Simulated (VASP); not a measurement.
# Ca3Mg (P-6m2) in VASP: a series of runs

The runs below take Ca3Mg through single point, with r2SCAN, PBEsol.

Program: VASP 6.6.1. These are calculated values, not measurements. Logs are shortened: lines on timing, memory, paths and dates and some standing lists are left out, and cuts for length are marked.

### 1 The cell of the first run

It takes space group P-6m2 (No. 187, hexagonal). The conventional cell has a = 3.691 Å, b = 3.691 Å, c = 12.307 Å, α = 90.00°, β = 90.00°, γ = 120.00°. Ca (site symmetry -6m2) is surrounded by 12 Ca at 3.69 to 3.99 Å. Around Ca (site symmetry 3m) lie 3 Mg at 3.50 Å and 9 Ca at 3.69 to 3.99 Å. Mg (site symmetry -6m2) is surrounded by 6 Ca at 3.50 Å and 6 Mg at 3.69 Å.

The cell comes from a database or a generator and needn't be the stable form of this composition.

### 2 Single point, r2SCAN (functional r2SCAN, strained and moved within the space group)

File POSCAR:

```
Ca3Mg
1.0
    3.6910439651      0.0000000000      0.0000000000
   -1.8455219825      3.1965378402      0.0000000000
    0.0000000000      0.0000000000     12.3069052730
Ca Mg
3 1
Direct
    0.6666666700      0.3333333300      0.0000000000
    0.0000000000      0.0000000000      0.2740145480
    0.0000000000      0.0000000000      0.7259854520
    0.6666666700      0.3333333300      0.5000000000
```

File INCAR.step1:

```
PREC = Accurate
ENCUT = 520
ISMEAR = 0
SIGMA = 0.1
LREAL = False
LASPH = True
NELM = 100
NBANDS = 24
GGA = PE
ALGO = Normal
EDIFF = 1E-4
LWAVE = True
LCHARG = False
```

File INCAR.step2:

```
PREC = Accurate
ENCUT = 520
EDIFF = 1E-6
ISMEAR = 0
SIGMA = 0.1
LREAL = False
LASPH = True
NELM = 100
ALGO = Normal
ISIF = 2
LWAVE = False
LCHARG = True
METAGGA = R2SCAN
LMIXTAU = True
LELF = True
LVHAR = True
NBANDS = 24
ISTART = 1
```

File KPOINTS:

```
Automatic mesh
0
Gamma
  12 12 4
```

Potentials or basis: VASP PAW PBE potentials, release 64 (Ca_sv, Mg).

Launch:

```sh
cat potpaw_PBE.64/Ca_sv/POTCAR potpaw_PBE.64/Mg/POTCAR > POTCAR
cp INCAR.step1 INCAR
mpirun -np 1 vasp_std > vasp.out
cp INCAR.step2 INCAR
mpirun -np 1 vasp_std > vasp.out
```

OUTCAR:

```text
PREC = Accurate
   ENCUT = 520
   EDIFF = 1E-6
   ISMEAR = 0
   LREAL = False
   LASPH = True
   NELM = 100
   ISIF = 2
   METAGGA = R2SCAN
   ISTART = 1

 ion  position               nearest neighbor table
   1  0.667  0.333  0.000-
   2  0.000  0.000  0.274-
   3  0.000  0.000  0.726-
   4  0.667  0.333  0.500-

  LATTYP: Found a hexagonal cell.
 ALAT       =     3.6910439651
 C/A-ratio  =     3.3342613606

  Lattice vectors:

 A1 = (   3.6910439651,   0.0000000000,   0.0000000000)
 A2 = (  -1.8455219825,   3.1965378402,   0.0000000000)
 A3 = (   0.0000000000,   0.0000000000,  12.3069052730)

Analysis of symmetry for initial positions (statically):
=====================================================================
 Subroutine PRICEL returns:
 Original cell was already a primitive cell.

 Routine SETGRP: Setting up the symmetry group for a
 hexagonal supercell.

 Subroutine GETGRP returns: Found 12 space group operations
 (whereof 12 operations were pure point group operations)
 out of a pool of 24 trial point group operations.

The static configuration has the point symmetry D_3h.

Analysis of symmetry for dynamics (positions and initial velocities):
=====================================================================
 Subroutine PRICEL returns:
 Original cell was already a primitive cell.

 Routine SETGRP: Setting up the symmetry group for a
 hexagonal supercell.

 Subroutine GETGRP returns: Found 12 space group operations
 (whereof 12 operations were pure point group operations)
 out of a pool of 24 trial point group operations.

The dynamic configuration has the point symmetry D_3h.

 Subroutine INISYM returns: Found 12 space group operations
 (whereof 12 operations are pure point group operations),
 and found     1 'primitive' translations

----------------------------------------------------------------------------------------

                                     Primitive cell

  volume of cell :     145.2038

  direct lattice vectors                    reciprocal lattice vectors
     3.691043965  0.000000000  0.000000000     0.270926060  0.156419234  0.000000000
    -1.845521982  3.196537840  0.000000000     0.000000000  0.312838468  0.000000000
     0.000000000  0.000000000 12.306905273     0.000000000  0.000000000  0.081255196

  length of vectors
[... 78 lines left out ...]
   ISTART =      1    job   : 0-new  1-cont  2-samecut
   ICHARG =      0    charge: 1-file 2-atom 10-const
   ISPIN  =      1    spin polarized calculation?
   LNONCOLLINEAR =      F non collinear calculations
   LSORBIT =      F    spin-orbit coupling
   LASPH  =      T    aspherical Exc in radial PAW
   ENCUT  =  520.0 eV  38.22 Ry    6.18 a.u.   6.86  6.86 22.88*2*pi/ulx,y,z
   NELM   =    100;   NELMIN=  2; NELMDL=  0     # of ELM steps
   EDIFF  = 0.1E-05   stopping-criterion for ELM
   LREAL  =      F    real-space projection
   EDIFFG = 0.1E-04   stopping-criterion for IOM
   NSW    =      0    number of steps for IOM
   IBRION =     -1    ionic relax: 0-MD 1-quasi-New 2-CG
   NFREE  =      0    steps in history (QN), initial steepest desc. (CG)
   ISIF   =      2    stress and relaxation
   ISYM   =      2    0-nonsym 1-usesym 2-fastsym
   POTIM  = 0.5000    time-step for ionic-motion
   TEBEG  =    0.0;   TEEND  =   0.0 temperature during run
   PSTRESS=    0.0 pullay stress
   NELECT =      32.0000    total number of electrons
   NUPDOWN=      -1.0000    fix difference up-down
   EMIN   =  10.00;   EMAX   =-10.00  energy-range for DOS
   EFERMI =   0.00;   METHOD = LEGACY
   ISMEAR =     0;   SIGMA  =   0.10  broadening in eV -4-tet -1-fermi 0-gaus
   EFERMI_NEDOS =   21; number of points for ismear=-14 and -15
   IALGO  =     38    algorithm
   IMIX   =      4    mixing-type and parameters
     AMIX     =   0.40;   BMIX     =  1.00
     AMIX_MAG =   1.60;   BMIX_MAG =  1.00
  volume/ion in A,a.u.               =      36.30       244.97
  Fermi-wavevector in a.u.,A,eV,Ry     =   0.988854  1.868663 13.304216  0.977832
  Thomas-Fermi vector in A             =   2.120411
   LORBIT       =      0    0 simple, 1 ext, 2 COOP (PROOUT), +10 PAW based schemes
   METAGGA = R2SCAN    functional components
   LHFCALC =     F    Hartree Fock is set to
   AEXX    =    0.0000 exact exchange contribution
   IVDW    =     0    specifies the selected vdW correction
   LEPSILON=     F    determine dielectric tensor
   LRPA    =     F    only Hartree local field effects (RPA)
 non-spin polarized calculation
 Gauss-broadening in eV      SIGMA  =   0.10
  energy-cutoff  :      520.00
  volume of cell :      145.20
 maximum number of plane-waves:      3936
 NGX is ok and might be reduce to    28
   NGX = 13   NGY = 13   NGZ = 45

 number of electron      31.9999998 magnetization

 Free energy of the ion-electron system (eV)
  ---------------------------------------------------
  ext. energy  EPLUGINS =         0.00000000
  ---------------------------------------------------
  free energy    TOTEN  =       -24.93534669 eV

  energy without entropy =      -24.91752003  energy(sigma->0) =      -24.92643336

 E-fermi :   2.2102     XC(G=0):  -8.4609

 val. band max:        2.2068791144   @ k =   0.5000  -0.0000   0.2500
 cond. band min:       2.2241929888   @ k =   0.5000  -0.0000   0.5000
 fundamental gap:      0.0173138744
 Fermi energy:         2.2101796220

 k-point     1 :       0.0000    0.0000    0.0000
  band No.  band energies     occupation
      1     -41.5043      2.00000
      2     -41.3577      2.00000
      3     -41.3576      2.00000
      4     -21.6048      2.00000
      5     -21.5344      2.00000
      6     -21.5343      2.00000
[... 637 lines left out ...]
     23       5.3059      0.00000
     24       5.4750      0.00000

 [... further k-points ...]
[... 5 lines left out ...]
  --------------------------------------------------------------------------------------
  -------------------------------------------------------------------------------------
  Total        1.8452455      1.8452455     -0.7631886      0.0000000     -0.0000000      0.0000000
  in kB       20.3604236     20.3604236     -8.4210163      0.0000000     -0.0000000      0.0000000
  external PRESSURE =      10.7666103 kB  Pullay stress =       0.0000000 kB

 VOLUME and BASIS-vectors are now :
 -----------------------------------------------------------------------------
  energy-cutoff  :      520.00
  volume of cell :      145.20
      direct lattice vectors                 reciprocal lattice vectors
     3.691043965  0.000000000  0.000000000     0.270926060  0.156419234  0.000000000
    -1.845521982  3.196537840  0.000000000     0.000000000  0.312838468  0.000000000
     0.000000000  0.000000000 12.306905273     0.000000000  0.000000000  0.081255196

 POSITION                                       TOTAL-FORCE (eV/Angst)
 -----------------------------------------------------------------------------------
      1.84552      1.06551      0.00000        -0.000000     -0.000000      0.000000
      0.00000      0.00000      3.37227         0.000000      0.000000     -0.067441
      0.00000      0.00000      8.93463         0.000000      0.000000      0.067441
      1.84552      1.06551      6.15345         0.000000     -0.000000      0.000000
 -----------------------------------------------------------------------------------
    total drift:                               -0.000016      0.000009     -0.000000

  FREE ENERGIE OF THE ION-ELECTRON SYSTEM (eV)
  ---------------------------------------------------
  free  energy   TOTEN  =       -24.9353466901 eV

  energy  without entropy=      -24.9175200329  energy(sigma->0) =      -24.92643336
```

OSZICAR.step1:

```text
N       E                     dE             d eps       ncg     rms          rms(c)
DAV:   1     0.282312762333E+03    0.28231E+03   -0.15212E+04  2760   0.119E+03
DAV:   2     0.104285586046E+02   -0.27188E+03   -0.26581E+03  2952   0.355E+02
DAV:   3    -0.589301620761E+01   -0.16322E+02   -0.15751E+02  5200   0.612E+01
DAV:   4    -0.720809216776E+01   -0.13151E+01   -0.13037E+01  4160   0.165E+01
DAV:   5    -0.726453667913E+01   -0.56445E-01   -0.56430E-01  4224   0.351E+00    0.385E+00
DAV:   6    -0.712470552884E+01    0.13983E+00   -0.44823E-01  3408   0.293E+00    0.239E+00
DAV:   7    -0.710737326780E+01    0.17332E-01   -0.96267E-02  3656   0.240E+00    0.140E+00
DAV:   8    -0.709952253391E+01    0.78507E-02   -0.41940E-02  3720   0.142E+00    0.243E-01
DAV:   9    -0.709836257013E+01    0.11600E-02   -0.48971E-03  4200   0.391E-01    0.658E-02
DAV:  10    -0.709831303679E+01    0.49533E-04   -0.10642E-03  4032   0.168E-01    0.289E-02
DAV:  11    -0.709832196242E+01   -0.89256E-05   -0.56661E-05  2488   0.548E-02
   1 F= -.70983220E+01 E0= -.70890210E+01  d E =-.186019E-01
```

It took 5.7 min on 1 thread of Intel Xeon 6975P-C (Granite Rapids), shared host; peak memory 0.4 GiB.

Results:

```yaml
Free_energy: -24.9353 eV
Pressure: 1.1 GPa
Largest_force: 0.067 eV/Å
Band_gap_on_the_k_mesh: none (metal or under the smearing width)
```

Forces in eV/Å, atoms in the order of the input:
```
Ca   0.000  0.000  0.000
Ca   0.000  0.000 -0.067
Ca   0.000  0.000  0.067
Mg   0.000  0.000  0.000
```

Stress tensor (GPa, compression positive):
```
 2.04  0.00  0.00
 0.00  2.04  0.00
 0.00  0.00 -0.84
```

Caveat: the PAW data sets were made with another functional, which shifts forces and pressure a little.

(Continued in part 2 of 2.)
